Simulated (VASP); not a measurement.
# K3Ba (Pm-3m) in VASP: single point with PBEsol

Aim: the single point of K3Ba with PBEsol.

All numbers are computed with VASP 6.6.1; they aren't measurements. Logs are shortened: lines on timing, memory, paths and dates and some standing lists are left out, and cuts for length are marked.

## Step 1: The cell of the first run

It takes space group Pm-3m (No. 221, cubic). Conventional cell: a = 6.563 Å, b = 6.563 Å, c = 6.563 Å, α = 90.00°, β = 90.00°, γ = 90.00°.

## Step 2: Single point, PBEsol

INCAR

```
ALGO     = Normal         # electronic algorithm
EDIFF    = 1E-6           # SCF threshold, eV
ENCUT    = 520            # plane-wave cutoff, eV
GGA      = PS             # functional
ISIF     = 2              # what is computed and relaxed
ISMEAR   = 1              # smearing method
LASPH    = T              # aspherical terms in the spheres
LCHARG   = T              # write CHGCAR
LELF     = T              # ELF
LREAL    = F              # projectors in reciprocal space
LVHAR    = T            
LWAVE    = F              # write WAVECAR
NBANDS   = 26             # bands
NELM     = 80             # most SCF steps
PREC     = Accurate       # precision mode
SIGMA    = 0.1            # smearing width, eV
```

KPOINTS

```
k-points
0
Gamma
  4 4 4
```

POSCAR

```
K3Ba
1.0
    6.5628970000      0.0000000000      0.0000000000
    0.0000000000      6.5628970000      0.0000000000
    0.0000000000      0.0000000000      6.5628970000
K Ba
3 1
Direct
    0.0000000000      0.5000000000      0.5000000000
    0.5000000000      0.0000000000      0.5000000000
    0.5000000000      0.5000000000      0.0000000000
    0.0000000000      0.0000000000      0.0000000000
```

Potentials or basis: VASP PAW PBE potentials, release 64 (K_sv, Ba_sv).

Launch:

```bash
$ cat potpaw_PBE.64/K_sv/POTCAR potpaw_PBE.64/Ba_sv/POTCAR > POTCAR
$ mpirun -np 1 vasp_std > vasp.out
```

OUTCAR:

```text
EDIFF = 1E-6
   ENCUT = 520
   GGA = PS
   ISIF = 2
   ISMEAR = 1
   LASPH = T
   LREAL = F
   NELM = 80
   PREC = Accurate

 ion  position               nearest neighbor table
   1  0.000  0.500  0.500-
   2  0.500  0.000  0.500-
   3  0.500  0.500  0.000-
   4  0.000  0.000  0.000-

  LATTYP: Found a simple cubic cell.
 ALAT       =     6.5628970000

  Lattice vectors:

 A1 = (   6.5628970000,   0.0000000000,   0.0000000000)
 A2 = (   0.0000000000,   6.5628970000,   0.0000000000)
 A3 = (   0.0000000000,   0.0000000000,   6.5628970000)

Analysis of symmetry for initial positions (statically):
=====================================================================
 Subroutine PRICEL returns:
 Original cell was already a primitive cell.

 Routine SETGRP: Setting up the symmetry group for a
 simple cubic supercell.

 Subroutine GETGRP returns: Found 48 space group operations
 (whereof 48 operations were pure point group operations)
 out of a pool of 48 trial point group operations.

The static configuration has the point symmetry O_h .

Analysis of symmetry for dynamics (positions and initial velocities):
=====================================================================
 Subroutine PRICEL returns:
 Original cell was already a primitive cell.

 Routine SETGRP: Setting up the symmetry group for a
 simple cubic supercell.

 Subroutine GETGRP returns: Found 48 space group operations
 (whereof 48 operations were pure point group operations)
 out of a pool of 48 trial point group operations.

The dynamic configuration has the point symmetry O_h .

 Subroutine INISYM returns: Found 48 space group operations
 (whereof 48 operations are pure point group operations),
 and found     1 'primitive' translations

----------------------------------------------------------------------------------------

                                     Primitive cell

  volume of cell :     282.6746

  direct lattice vectors                    reciprocal lattice vectors
     6.562897000  0.000000000  0.000000000     0.152371735  0.000000000  0.000000000
     0.000000000  6.562897000  0.000000000     0.000000000  0.152371735  0.000000000
     0.000000000  0.000000000  6.562897000     0.000000000  0.000000000  0.152371735

  length of vectors
     6.562897000  6.562897000  6.562897000     0.152371735  0.152371735  0.152371735

  position of ions in fractional coordinates (direct lattice)
     0.000000000  0.500000000  0.500000000
     0.500000000  0.000000000  0.500000000
     0.500000000  0.500000000  0.000000000
     0.000000000  0.000000000  0.000000000

  ion indices of the primitive-cell ions
   primitive index   ion index
                 1           1
                 2           2
                 3           3
                 4           4

----------------------------------------------------------------------------------------

 KPOINTS: k-points

Automatic generation of k-mesh.
 Grid dimensions read from file:
 generate k-points for:    4    4    4

 Generating k-lattice:

  Cartesian coordinates                     Fractional coordinates (reciprocal lattice)
     0.038092934  0.000000000  0.000000000     0.250000000  0.000000000  0.000000000
     0.000000000  0.038092934  0.000000000     0.000000000  0.250000000  0.000000000
     0.000000000  0.000000000  0.038092934     0.000000000  0.000000000  0.250000000

  Length of vectors
     0.038092934  0.038092934  0.038092934

  Shift w.r.t. Gamma in fractional coordinates (k-lattice)
     0.000000000  0.000000000  0.000000000

 Subroutine IBZKPT returns following result:
 ===========================================

 Found     10 irreducible k-points:

 Following reciprocal coordinates:
            Coordinates               Weight
  0.000000  0.000000  0.000000      1.000000
  0.250000  0.000000  0.000000      6.000000
  0.500000  0.000000  0.000000      3.000000
  0.250000  0.250000  0.000000     12.000000
  0.500000  0.250000  0.000000     12.000000
  0.500000  0.500000  0.000000      3.000000
  0.250000  0.250000  0.250000      8.000000
  0.500000  0.250000  0.250000     12.000000
  0.500000  0.500000  0.250000      6.000000
  0.500000  0.500000  0.500000      1.000000
   k-points           NKPTS =     10   k-points in BZ     NKDIM =     10   number of bands    NBANDS=     26
   number of dos      NEDOS =    301   number of ions     NIONS =      4
   total plane-waves  NPLWV = 125000
   dimension x,y,z NGX =    50 NGY =   50 NGZ =   50
   dimension x,y,z NGXF=   100 NGYF=  100 NGZF=  100
   ions per type =               3   1
   NGX,Y,Z   is equivalent  to a cutoff of  12.67, 12.67, 12.67 a.u.
   NGXF,Y,Z  is equivalent  to a cutoff of  25.33, 25.33, 25.33 a.u.
 SYSTEM =  unknown system
   PREC   = accura    normal or accurate (medium, high low for compatibility)
   ISTART =      0    job   : 0-new  1-cont  2-samecut
   ICHARG =      2    charge: 1-file 2-atom 10-const
   ISPIN  =      1    spin polarized calculation?
   LNONCOLLINEAR =      F non collinear calculations
   LSORBIT =      F    spin-orbit coupling
   LASPH  =      T    aspherical Exc in radial PAW
   ENCUT  =  520.0 eV  38.22 Ry    6.18 a.u.  12.20 12.20 12.20*2*pi/ulx,y,z
   NELM   =     80;   NELMIN=  2; NELMDL= -5     # of ELM steps
   EDIFF  = 0.1E-05   stopping-criterion for ELM
   LREAL  =      F    real-space projection
   EDIFFG = 0.1E-04   stopping-criterion for IOM
   NSW    =      0    number of steps for IOM
   IBRION =     -1    ionic relax: 0-MD 1-quasi-New 2-CG
   NFREE  =      0    steps in history (QN), initial steepest desc. (CG)
   ISIF   =      2    stress and relaxation
   ISYM   =      2    0-nonsym 1-usesym 2-fastsym
   POTIM  = 0.5000    time-step for ionic-motion
   TEBEG  =    0.0;   TEEND  =   0.0 temperature during run
   PSTRESS=    0.0 pullay stress
   NELECT =      37.0000    total number of electrons
   NUPDOWN=      -1.0000    fix difference up-down
   EMIN   =  10.00;   EMAX   =-10.00  energy-range for DOS
   EFERMI =   0.00;   METHOD = LEGACY
   ISMEAR =     1;   SIGMA  =   0.10  broadening in eV -4-tet -1-fermi 0-gaus
   EFERMI_NEDOS =   21; number of points for ismear=-14 and -15
   IALGO  =     38    algorithm
   IMIX   =      4    mixing-type and parameters
     AMIX     =   0.40;   BMIX     =  1.00
     AMIX_MAG =   1.60;   BMIX_MAG =  1.00
  volume/ion in A,a.u.               =      70.67       476.90
  Fermi-wavevector in a.u.,A,eV,Ry     =   0.831215  1.570768  9.400506  0.690918
  Thomas-Fermi vector in A             =   1.944064
   LORBIT       =      0    0 simple, 1 ext, 2 COOP (PROOUT), +10 PAW based schemes
   GGA     = PS    functional components
   LHFCALC =     F    Hartree Fock is set to
   AEXX    =    0.0000 exact exchange contribution
   IVDW    =     0    specifies the selected vdW correction
   LEPSILON=     F    determine dielectric tensor
   LRPA    =     F    only Hartree local field effects (RPA)
 non-spin polarized calculation
 Methfessel and Paxton  Order N= 1 SIGMA  =   0.10
  energy-cutoff  :      520.00
  volume of cell :      282.67
 maximum number of plane-waves:      7664
 NGX is ok and might be reduce to    50
   NGX = 25   NGY = 25   NGZ = 25

 number of electron      36.9999992 magnetization

 Free energy of the ion-electron system (eV)
  ---------------------------------------------------
  ext. energy  EPLUGINS =         0.00000000
  ---------------------------------------------------
  free energy    TOTEN  =        -5.04801024 eV

  energy without entropy =       -5.04624366  energy(sigma->0) =       -5.04742138

 E-fermi :   0.1975     XC(G=0):  -6.1645

 val. band max:        0.1944242223   @ k =   0.2500   0.2500   0.2500
 cond. band min:       0.1993539035   @ k =   0.5000   0.5000   0.5000
 fundamental gap:      0.0049296812
 Fermi energy:         0.1974763755

 k-point     1 :       0.0000    0.0000    0.0000
  band No.  band energies     occupation
      1     -31.4355      2.00000
      2     -31.4307      2.00000
      3     -31.4307      2.00000
      4     -29.6504      2.00000
      5     -15.0216      2.00000
      6     -15.0216      2.00000
[... 18 lines left out ...]
     25       1.6885     -0.00000
     26       1.6885     -0.00000

 k-point     2 :       0.2500    0.0000    0.0000
  band No.  band energies     occupation
      1     -31.4348      2.00000
      2     -31.4313      2.00000
      3     -31.4307      2.00000
      4     -29.6504      2.00000
      5     -15.0154      2.00000
      6     -15.0154      2.00000
[... 18 lines left out ...]
     25       1.8804     -0.00000
     26       2.1338     -0.00000

 k-point     3 :       0.5000    0.0000    0.0000
  band No.  band energies     occupation
      1     -31.4339      2.00000
      2     -31.4323      2.00000
      3     -31.4307      2.00000
      4     -29.6504      2.00000
      5     -15.0064      2.00000
      6     -15.0064      2.00000
[... 18 lines left out ...]
     25       2.0279     -0.00000
     26       2.0279     -0.00000

 k-point     4 :       0.2500    0.2500    0.0000
  band No.  band energies     occupation
      1     -31.4343      2.00000
      2     -31.4315      2.00000
      3     -31.4311      2.00000
      4     -29.6504      2.00000
      5     -15.0158      2.00000
      6     -15.0097      2.00000
[... 18 lines left out ...]
     25       2.1010     -0.00000
     26       2.2576      0.00000

 k-point     5 :       0.5000    0.2500    0.0000
  band No.  band energies     occupation
      1     -31.4334      2.00000
      2     -31.4323      2.00000
      3     -31.4312      2.00000
      4     -29.6504      2.00000
      5     -15.0131      2.00000
      6     -15.0014      2.00000
[... 18 lines left out ...]
     25       1.8841     -0.00000
     26       2.2840      0.00000

 k-point     6 :       0.5000    0.5000    0.0000
  band No.  band energies     occupation
      1     -31.4323      2.00000
      2     -31.4323      2.00000
      3     -31.4323      2.00000
      4     -29.6504      2.00000
      5     -15.0170      2.00000
      6     -15.0035      2.00000
[... 18 lines left out ...]
     25       1.9538     -0.00000
     26       2.5031      0.00000

 k-point     7 :       0.2500    0.2500    0.2500
  band No.  band energies     occupation
      1     -31.4339      2.00000
      2     -31.4315      2.00000
      3     -31.4315      2.00000
      4     -29.6504      2.00000
      5     -15.0227      2.00000
      6     -15.0041      2.00000
[... 18 lines left out ...]
     25       1.9412     -0.00000
     26       1.9869     -0.00000

 k-point     8 :       0.5000    0.2500    0.2500
  band No.  band energies     occupation
      1     -31.4331      2.00000
      2     -31.4323      2.00000
      3     -31.4315      2.00000
      4     -29.6504      2.00000
      5     -15.0250      2.00000
      6     -15.0054      2.00000
[... 18 lines left out ...]
     25       1.9649     -0.00000
     26       2.0870     -0.00000

 k-point     9 :       0.5000    0.5000    0.2500
  band No.  band energies     occupation
      1     -31.4323      2.00000
      2     -31.4323      2.00000
      3     -31.4323      2.00000
      4     -29.6504      2.00000
      5     -15.0309      2.00000
      6     -15.0110      2.00000
[... 18 lines left out ...]
     25       1.9137     -0.00000
     26       2.1517     -0.00000

 k-point    10 :       0.5000    0.5000    0.5000
  band No.  band energies     occupation
      1     -31.4323      2.00000
      2     -31.4323      2.00000
      3     -31.4323      2.00000
      4     -29.6504      2.00000
      5     -15.0397      2.00000
      6     -15.0181      2.00000
[... 18 lines left out ...]
     25       1.8758     -0.00000
     26       1.8758     -0.00000

------------------------ aborting loop because EDIFF is reached ----------------------------------------

  FORCE on cell =-STRESS in cart. coord.  units (eV):
  Direction    XX          YY          ZZ          XY          YZ          ZX
  --------------------------------------------------------------------------------------
  -------------------------------------------------------------------------------------
  Total       -0.3243834     -0.3243834     -0.3243834     -0.0000000     -0.0000000      0.0000000
  in kB       -1.8385796     -1.8385796     -1.8385796     -0.0000000     -0.0000000      0.0000000
  external PRESSURE =      -1.8385796 kB  Pullay stress =       0.0000000 kB

 VOLUME and BASIS-vectors are now :
 -----------------------------------------------------------------------------
  energy-cutoff  :      520.00
  volume of cell :      282.67
      direct lattice vectors                 reciprocal lattice vectors
     6.562897000  0.000000000  0.000000000     0.152371735  0.000000000  0.000000000
     0.000000000  6.562897000  0.000000000     0.000000000  0.152371735  0.000000000
     0.000000000  0.000000000  6.562897000     0.000000000  0.000000000  0.152371735

 POSITION                                       TOTAL-FORCE (eV/Angst)
 -----------------------------------------------------------------------------------
      0.00000      3.28145      3.28145         0.000000      0.000000      0.000000
      3.28145      0.00000      3.28145         0.000000      0.000000      0.000000
      3.28145      3.28145      0.00000         0.000000      0.000000      0.000000
      0.00000      0.00000      0.00000         0.000000      0.000000      0.000000
 -----------------------------------------------------------------------------------
    total drift:                                0.000000     -0.000000      0.000000

  FREE ENERGIE OF THE ION-ELECTRON SYSTEM (eV)
  ---------------------------------------------------
  free  energy   TOTEN  =        -5.0480102364 eV

  energy  without entropy=       -5.0462436551  energy(sigma->0) =       -5.04742138
```

Run time: 2.5 min. Hardware: 1 thread of AMD EPYC 7R13, shared host; peak memory 0.34 GiB.

Results:

```yaml
Free_energy: -5.0480 eV
Pressure: -0.2 GPa
Band_gap_on_the_k_mesh: zero (an odd number of electrons rules out a gap without spin polarisation)
```

Levels at points of the mesh, in eV from the Fermi level:
| k point | band 15 | band 16 | band 17 | band 18 | band 19 | band 20 | band 21 | band 22 |
| --- | --- | --- | --- | --- | --- | --- | --- | --- |
| (0.00, 0.00, 0.00) | -14.94 | -14.94 | -2.35 | 0.02 | 0.02 | 0.98 | 1.02 | 1.02 |
| (0.50, 0.00, 0.00) | -14.95 | -14.95 | -1.50 | -1.14 | 0.31 | 0.77 | 0.77 | 1.18 |
| (0.50, 0.50, 0.00) | -14.95 | -14.95 | -0.71 | -0.54 | -0.29 | -0.29 | 0.90 | 0.90 |
| (0.50, 0.50, 0.50) | -14.94 | -14.94 | -0.18 | -0.18 | -0.18 | 0.00 | 0.59 | 0.59 |

Caveat: the PAW data sets were made with another functional, which shifts forces and pressure a little; spin-orbit coupling is left out, which moves the levels of the heavy elements.
